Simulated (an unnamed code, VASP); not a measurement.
# CrAgSe2 in two plane-wave programs, part 2 of 3

Wanted: the spread between two codes on one cell, functional and k mesh.

VASP 6.6.1 and the unnamed code.

So far. Step 2 (VASP: single point, PBEsol, DFT+U): The run ends at a pressure of 1.15 GPa, with forces up to 1.9 eV/Å.

## 3. The unnamed code: single point, PBEsol, DFT+U

Level of this step: the unnamed code beside VASP: Kohn-Sham DFT, plane waves, PBEsol, DFT+U (unnamed code).

The unnamed code runs on its default PAW (the set named soft_2) files.

The same cell, functional, mesh and smearing now go to the unnamed code, which takes its cutoff from its data sets.

Input file input.yaml:

```yaml
crystal:
  lattice:
    - [1.841, 1.0629018456, 7.0766666667]
    - [-1.841, 1.0629018456, 7.0766666667]
    - [0.0, -2.1258036912, 7.0766666667]
  atoms:
    - { symbol: Ag, position: [0.852, 0.852, 0.852] }
    - { symbol: Se, position: [0.275, 0.275, 0.275] }
    - { symbol: Se, position: [0.736, 0.736, 0.736] }
    - { symbol: Cr, position: [0.0, 0.0, 0.0], spin: 3.0 }
hamiltonian:
  xc: pbesol
  pseudopotentials: { kind: paw }
  hubbard:
    sites:
      - { species: Ag, l: d, u_eff: 5.0 }
      - { species: Cr, l: d, u_eff: 3.7 }
magnetization:
  spin_polarized: true
kpoints:
  mp_grid: { grid: [10, 10, 10] }
scf:
  occupations: { method: gaussian, width: 0.05 }
  n_extra_bands: 8
output:
  forces: true
  stress: true
  eigenvalues: true
```

Started as:

```bash
$ dft run input.yaml --threads 2 --pin off --max-ram 4608MiB --backend cpu --events-out ev --progress --plain --runs-dir out
```

Numbers of over 12 decimals in the logs are rounded to 6 here.

Output:

```text
basis.fft_grid_basis auto: the FFT boxes are laid along the combinations [[1, 0, -1], [0, 1, -1], [0, 0, 1]] of the cell's own vectors, 3.682, 3.682 and 7.389 Å long. The dense box has 25×25×50 points. Along the cell's own vectors, as sized, it would have 50×50×50, 4.00 times as many. Of the 6 symmetry operations that the crystal satisfies within crystal.symmetry.tolerance (time reversal apart; of a slab, those that  [...]
Ag: projections on atomic orbitals take those of the free atom [Ar 3d10] 4s2 4p6 4d10 5s1, of charge +0.00 (hamiltonian.pseudopotentials.projection_atoms); the dataset's partial waves leave at most 1.2e-5 of an orbital's norm unspanned inside its sphere
Se: projections on atomic orbitals take those of the free atom [Ar] 3d10 4s2 4p4, of charge +0.00 (hamiltonian.pseudopotentials.projection_atoms); the dataset's partial waves leave at most 2.3e-6 of an orbital's norm unspanned inside its sphere
Cr: projections on atomic orbitals take those of the free atom [Ne] 3s2 3p6 3d5 4s1, of charge +0.00 (hamiltonian.pseudopotentials.projection_atoms); the dataset's partial waves leave at most 7.0e-7 of an orbital's norm unspanned inside its sphere
scf.n_extra_bands = 8 over 33 filled bands (N_el = 65.0): the run solves 41 bands
Engine: dft, aarch64-unknown-linux-gnu
Pseudopotentials: kind: paw
Pseudopotential: Ag, paw, valence charge 19, recommended cutoff 420 eV (normal), Ag.paw
Pseudopotential: Se, paw, valence charge 16, recommended cutoff 420 eV (normal), Se.paw
Pseudopotential: Cr, paw, valence charge 14, recommended cutoff 420 eV (normal), Cr.paw
Functional definition: PBEsol
  exchange = pbesol_x
  correlation = pbesol_c
Crystal: 4 atoms, lattice volume = 83.086 Å³
Basis set: ecut = 420 eV, 1637 PW (Γ), FFT grids on a1−a3, a2−a3, a3, exchange–correlation on 50×50×100 points (8 copies of the dense FFT grid, shifted against one another)
Bands: 41, of which v1, the nominal top of the filled ones, is band 33 counted from 1 (32 counted from 0)
Symmetry: 6 space group operations
Space group: R3m (ITA 160), of the structure as read, at distance tolerance 4.4e-5 Å
Magnetic group: BNS 160.65 (UNI 1295), of the structure as read, at distance tolerance 4.4e-5 Å
k-points: 116 of 1000 (time reversal used)
Non-local potential: Ag, projectors of the file, l = 0: 3, l = 1: 2, l = 2: 2, l = 3: 1
Non-local potential: Se, projectors of the file, l = 0: 2, l = 1: 2, l = 2: 3, l = 3: 1
Non-local potential: Cr, projectors of the file, l = 0: 3, l = 1: 2, l = 2: 3, l = 3: 1
PAW form: soft (Blöchl's): semilocal exchange-correlation on the pseudo side does not see the compensation charge
PAW frozen core: Ag, regenerated for the run's functional, and the local potential with it (the file was generated under x = pbe(κ = 0.804, μ = 0.219515), c = pbe(β = 0.066725))
PAW frozen core: Se, regenerated for the run's functional, and the local potential with it (the file was generated under x = pbe(κ = 0.804, μ = 0.219515), c = pbe(β = 0.066725))
PAW frozen core: Cr, regenerated for the run's functional, and the local potential with it (the file was generated under x = pbe(κ = 0.804, μ = 0.219515), c = pbe(β = 0.066725))
PAW one-centre angular grid: Ag, 590 points (default); XC on 64 Gauss nodes
PAW one-centre angular grid: Se, 590 points (default); XC on 64 Gauss nodes
PAW one-centre angular grid: Cr, 590 points (default); XC on 64 Gauss nodes
Initial density: superposition of atomic densities (chi_scale 0.1, normalization cell, long waves kept (reshape's long-wave potential 0.12 eV rms))
Starting moments: Σ|m| = 3 μB on 1 of 4 sites
Initial wavefunctions: pseudopotential atomic-orbital guess
Functional: x = pbesol(κ = 0.804, μ = 0.123457), c = pbesol(β = 0.046)
SCF iter   1: F=—  HF=-21718.685011 eV  |F-HF|=—  |Δ(HF+E_count)|=         —  Δρ=4.88e-2 (↑4.88e-2 ↓2.34e-2)  dr2=7.96e0  dr2_m=3.53e-1  M=3.095 μB ∫|m|=4.156 μB  β_m=1.00  ethr=3.10e-3  ⟨swp⟩=5.6  Hψ=32273  notcnv=0  defer=13
preconditioner: auto → Kerker (q_TF=auto, 2.619 Å⁻¹)  [metal: Δε(μ)=0.019 eV  Ē_g=9.506 eV  σ=0.050 eV  W_gap=0.21  n_scr=28 (ndim 8)  ℏωp=21.9 eV  f_vac=0.043  D(μ)=1.09/eV (n_scr^D=2)]
spin=Collinear: Kerker preconditioning applied to the charge; magnetization (m = ρ↑ − ρ↓) channel mixes plain (no charge-response kernel on spin).
SCF iter   2: F=—  HF=-21718.435230 eV  |F-HF|=—  |Δ(HF+E_count)|=   2.50e-1  Δρ=1.62e-2 (↑1.62e-2 ↓1.20e-2)  dr2=1.95e0  dr2_m=2.12e-2  M=3.001 μB ∫|m|=4.276 μB  β_m=1.00  ethr=3.10e-3  ⟨swp⟩=2.2  Hψ=15037  notcnv=0  defer=603
SCF iter   3: F=—  HF=-21718.495220 eV  |F-HF|=—  |Δ(HF+E_count)|=   6.00e-2  Δρ=1.12e-2 (↑1.12e-2 ↓9.12e-3)  dr2=1.10e0  dr2_m=2.91e-3  M=3.000 μB ∫|m|=4.300 μB  β_m=1.00  ethr=3.00e-3  ⟨swp⟩=2.0  Hψ=10316  notcnv=0  defer=603
SCF iter   4: F=—  HF=-21718.388662 eV  |F-HF|=—  |Δ(HF+E_count)|=   1.07e-1  Δρ=3.58e-3 (↑3.58e-3 ↓3.21e-3)  dr2=1.04e-1  dr2_m=1.02e-3  M=3.000 μB ∫|m|=4.303 μB  β_m=1.00  ethr=1.69e-3  ⟨swp⟩=2.6  Hψ=13103  notcnv=0  defer=606
SCF iter   5: F=—  HF=-21718.427892 eV  |F-HF|=—  |Δ(HF+E_count)|=   3.92e-2  Δρ=4.06e-3 (↑4.06e-3 ↓2.78e-3)  dr2=7.10e-2  dr2_m=1.33e-3  M=3.000 μB ∫|m|=4.260 μB  β_m=0.30  ethr=1.59e-4  ⟨swp⟩=2.1  Hψ=11907  notcnv=0  defer=602
SCF iter   6: F=—  HF=-21718.451208 eV  |F-HF|=—  |Δ(HF+E_count)|=   2.33e-2  Δρ=3.34e-3 (↑3.34e-3 ↓2.56e-3)  dr2=3.93e-2  dr2_m=3.25e-4  M=3.000 μB ∫|m|=4.288 μB  β_m=1.00  ethr=1.09e-4  ⟨swp⟩=2.1  Hψ=13538  notcnv=0  defer=602
SCF iter   7: F=—  HF=-21718.462316 eV  |F-HF|=—  |Δ(HF+E_count)|=   1.11e-2  Δρ=1.63e-3 (↑1.02e-3 ↓1.63e-3)  dr2=5.42e-3  dr2_m=2.11e-4  M=3.000 μB ∫|m|=4.252 μB  β_m=0.30  ethr=6.05e-5  ⟨swp⟩=1.4  Hψ=10179  notcnv=0  defer=597
SCF iter   8: F=—  HF=-21718.469872 eV  |F-HF|=—  |Δ(HF+E_count)|=   7.56e-3  Δρ=1.39e-3 (↑1.39e-3 ↓5.76e-4)  dr2=1.11e-3  dr2_m=5.93e-4  M=3.000 μB ∫|m|=4.226 μB  β_m=0.30  ethr=8.33e-6  ⟨swp⟩=2.0  Hψ=14359  notcnv=0  defer=597
SCF iter   9: F=—  HF=-21718.476663 eV  |F-HF|=—  |Δ(HF+E_count)|=   6.79e-3  Δρ=1.91e-3 (↑1.91e-3 ↓3.78e-4)  dr2=3.28e-3  dr2_m=8.56e-4  M=3.000 μB ∫|m|=4.206 μB  β_m=0.30  ethr=1.71e-6  ⟨swp⟩=1.9  Hψ=11258  notcnv=0  defer=597
SCF iter  10: F=—  HF=-21718.480543 eV  |F-HF|=—  |Δ(HF+E_count)|=   3.88e-3  Δρ=7.27e-4 (↑7.27e-4 ↓7.01e-4)  dr2=1.07e-4  dr2_m=3.59e-4  M=3.000 μB ∫|m|=4.201 μB  β_m=0.30  ethr=1.71e-6  ⟨swp⟩=2.0  Hψ=16286  notcnv=0  defer=597
[...]
spin-set hold released at iteration 15 (site moments' squared step at or under half its running peak, from the soft ceiling on): the magnetisation degrees of freedom join the quasi-Newton model from the next iteration; the mixer history was flushed
SCF iter  16: F=—  HF=-21718.485706 eV  |F-HF|=—  |Δ(HF+E_count)|=   2.47e-4  Δρ=5.91e-4 (↑5.91e-4 ↓3.72e-4)  dr2=6.47e-5  dr2_m=1.76e-4  M=3.000 μB ∫|m|=4.149 μB  β_m=0.65  ethr=1.73e-8  ⟨swp⟩=2.0  Hψ=12449  notcnv=0  defer=597
SCF iter  17: F=—  HF=-21718.486080 eV  |F-HF|=—  |Δ(HF+E_count)|=   3.74e-4  Δρ=3.99e-4 (↑3.99e-4 ↓2.67e-4)  dr2=4.23e-5  dr2_m=8.33e-5  M=3.000 μB ∫|m|=4.137 μB  β_m=0.82  ethr=1.73e-8  ⟨swp⟩=2.3  Hψ=16369  notcnv=0  defer=597
SCF iter  18: F=—  HF=-21718.486295 eV  |F-HF|=—  |Δ(HF+E_count)|=   2.16e-4  Δρ=1.53e-4 (↑1.53e-4 ↓6.27e-5)  dr2=1.64e-5  dr2_m=8.31e-6  M=3.000 μB ∫|m|=4.117 μB  β_m=0.87  ethr=1.73e-8  ⟨swp⟩=2.5  Hψ=16755  notcnv=0  defer=597
SCF iter  19: F=—  HF=-21718.486302 eV  |F-HF|=—  |Δ(HF+E_count)|=   6.29e-6  Δρ=5.57e-5 (↑5.57e-5 ↓3.60e-5)  dr2=9.40e-6  dr2_m=1.11e-7  M=3.000 μB ∫|m|=4.114 μB  β_m=0.92  ethr=1.73e-8  ⟨swp⟩=2.0  Hψ=16305  notcnv=0  defer=599
SCF iter  20: F=—  HF=-21718.486301 eV  |F-HF|=—  |Δ(HF+E_count)|=   1.04e-6  Δρ=1.24e-5 (↑1.24e-5 ↓1.13e-5)  dr2=9.73e-7  dr2_m=4.45e-9  M=3.000 μB ∫|m|=4.114 μB  β_m=0.80  ethr=1.45e-8  ⟨swp⟩=2.0  Hψ=12250  notcnv=0  defer=599
SCF iter  21: F=—  HF=-21718.486300 eV  |F-HF|=—  |Δ(HF+E_count)|=   3.19e-7  Δρ=8.12e-6 (↑8.12e-6 ↓4.77e-6)  dr2=4.68e-7  dr2_m=4.37e-9  M=3.000 μB ∫|m|=4.113 μB  β_m=0.90  ethr=1.50e-9  ⟨swp⟩=2.0  Hψ=14140  notcnv=0  defer=599
SCF iter  22: F=—  HF=-21718.486300 eV  |F-HF|=—  |Δ(HF+E_count)|=   4.53e-8  Δρ=4.08e-6 (↑4.08e-6 ↓3.09e-6)  dr2=1.92e-7  dr2_m=6.18e-10  M=3.000 μB ∫|m|=4.113 μB  β_m=0.95  ethr=7.21e-10  ⟨swp⟩=1.0  Hψ=8910  notcnv=0  defer=599
iter 23 met the thresholds in force, and the SCF goes on: an eigenvalue changes by 0.73 meV, over its tolerance of 0.50 meV (output.eigenvalues, Limitations)
SCF iter  23: F=-21718.486300 eV  HF=-21718.486300 eV  |F-HF|=1.51e-8  |Δ(HF+E_count)|=   2.62e-8  Δρ=9.58e-7 (↑8.35e-7 ↓9.58e-7)  dr2=1.54e-8  dr2_m=2.41e-11  M=3.000 μB ∫|m|=4.113 μB  β_m=0.83  ethr=1.54e-10  ⟨swp⟩=9.0  Hψ=33554  notcnv=0
SCF iter  24: F=-21718.486300 eV  HF=-21718.486300 eV  |F-HF|=4.40e-10  |Δ(HF+E_count)|=   3.82e-9  Δρ=4.37e-7 (↑4.37e-7 ↓3.93e-7)  dr2=9.63e-10  dr2_m=5.64e-12  M=3.000 μB ∫|m|=4.113 μB  ethr=2.38e-11  ⟨swp⟩=1.0  Hψ=25755  notcnv=0
SCF 1 converged in 24 iterations: F = -21718.486300 eV  dr2 = 9.63e-10
  greatest PAW one-centre occupation: 1.001 electrons in one spin orbital (limit 2), on the Ag atom at site 0 (counted from 0), in its partial waves of l = 0
SCF converged after 24 iterations
an eigenvalue changed by more than its tolerance at an iteration that met the thresholds in force, so the SCF went on 1 time: the last check found none over its tolerance
Magnetization: 3.0003 μB (34.0001 up, 30.9999 down)
Absolute magnetization: 4.0884 μB (∫|ρ↑−ρ↓|, with the PAW one-centre terms)
Spin contamination: 0.2935 ħ² per cell (⟨S²⟩ above its minimum at these occupations)
Per-site moments (μB) at R_I (Å): [(-0.016688, 1.015856), (-0.140148, 1.014844), (-0.213272, 1.015856), (3.108331, 1.014844)]
Free energy (F): -21718.486300 eV
Harris-Foulkes:  -21718.486300 eV  (|F-HF|=4.40e-10)
Internal energy: -21718.485906 eV  (E = F + TS)
E sigma→0 (E₀):  -21718.486103 eV
Entropy (-TS):   -0.000394 eV (-0.099 meV/atom)
Fermi energy:    10.768754 eV
--- Per-component energies (eV) ---
  E_band       = -1316.412821
  E_kinetic    = 1109.466364
  E_local      = -9268.912753  (includes V_loc(G=0)·N_el)
  E_nonlocal   = -1015.627143
  E_hartree    = 4358.044673
  E_xc         = -527.335118
  E_vxc        = -605.924336  (∫ρ·V_xc dr)
  E_hubbard    = 2.121667  (on-site DFT+U / exact-exchange correction)
  E_vhub       = -29.403628  (the Hubbard potential's part of the band-sum identity)
  E_paw        = -8743.123597  (= ΣΔE_a)
  E_vpaw       = -222.099679  (= ΣTr[D̂ρ^β])
  E_aug_tail   = -0.000518  (compensation charges beyond the density's cutoff)
  E_ewald      = -7635.619120
  E_core_change = 2.499639  (= ΣΔE_core)
  E_smearing   = -0.000394  (= −TS)
  E_closure    = 0.000000  (closes the sum)
  Σ components = -21718.486300   (vs F -21718.486300, Δ=0.00e0)
--- Forces (eV/Å), atoms counted from 1 ---
  atom   1  Ag    -0.00000000    -0.00000000     0.55186699
  atom   2  Se     0.00000000     0.00000000    -1.35067234
  atom   3  Se    -0.00000000     0.00000000    -1.04750676
  atom   4  Cr    -0.00000000    -0.00000000     1.84630739
  max |Σ_I F_I| component: 4.73e-6 eV/Å
--- Stress (GPa, compression-positive) ---
        2.295285       0.000000       0.000000
        0.000000       2.295285      -0.000000
        0.000000      -0.000000       1.790879
  P = ⅓ Tr σ = 2.1271 GPa (21.271 kbar)
--- Band table (eV; the first three rows and the last of 232) ---
  k-point 0 ↑: bands = [... 29 lower, 7.8627, 7.8986, 9.7266, 10.8517, 10.8517, 12.1788, 12.7122, 12.7122, ... 4 higher]
  k-point 1 ↑: bands = [... 29 lower, 7.7827, 7.9177, 9.9402, 10.1433, 10.7651, 12.0201, 12.6100, 12.8759, ... 4 higher]
  k-point 2 ↑: bands = [... 29 lower, 7.5901, 7.8833, 9.2637, 10.2189, 10.4613, 11.1447, 12.4437, 13.6394, ... 4 higher]
  k-point 115 ↓: bands = [... 29 lower, 10.4616, 10.4616, 13.5003, 13.5003, 14.0097, 14.5837, 15.0957, 15.0957, ... 4 higher]
Occupation matrices written to <dir>
```

The job ended after 2.6 min (2 threads of Arm Neoverse N1, shared host; peak memory 0.93 GiB).

Reading the cycles: dr2 is the Hartree energy of the density residual (eV), the measure of convergence; HF is the Harris–Foulkes estimate of the energy, which meets the free energy F at convergence.

The run ends at a pressure of 2.13 GPa, with forces up to 1.8 eV/Å.

## 4. Comparison

Known differences besides the PAW data sets themselves: U acts on the PAW sphere in VASP and on atomic orbitals in the unnamed code, so only states and trends compare; the data sets hold 65 valence electrons in the unnamed code (default PAW (the set named soft_2) files) and 35 in VASP; the cutoff is 420 eV in the unnamed code and 400 eV in VASP; the unnamed code makes its cores anew for this functional, VASP keeps those of its PBE data sets; site moments are counted in spheres of each program's own size. Total energies have different zeros and are not compared.

Compared:

```
          quantity  unnamed  VASP  difference
    pressure (GPa)    2.13   1.15       +0.98
 total moment (μB)    3.00   3.00        0.00
moment on Cr4 (μB)    3.11   3.25       -0.14
moment on Se3 (μB)   -0.21  -0.18       -0.04
moment on Se2 (μB)   -0.14  -0.12       -0.02
```

Forces (eV/Å; atoms numbered as in POSCAR):

```
atom       unnamed x, y, z          VASP x, y, z
 Ag1   0.000, 0.000, 0.552   0.000, 0.000, 0.459
 Se2  0.000, 0.000, -1.351  0.000, 0.000, -1.539
 Se3  0.000, 0.000, -1.048  0.000, 0.000, -0.790
 Cr4   0.000, 0.000, 1.846   0.000, 0.000, 1.870
```

The forces differ by 96 meV/Å r.m.s., which is 12.9 % of the r.m.s. force of 0.75 eV/Å (both taken over all components). On this mesh the unnamed code finds no gap and the other program does.

(Continued in part 3 of 3.)

[Lines on the potential files, build, host, timing and source positions are cut from VASP's logs without a mark.]

[Logs are printed without paths, hosts, clocks, repeated set-up lines and the standing remarks that a program may print on its own settings, such as how far it seeks lower states.]

[Hosts, paths, dates, database ids (printed as entryN), source tags and the programs' standing remarks are cut or masked in the printed files.]
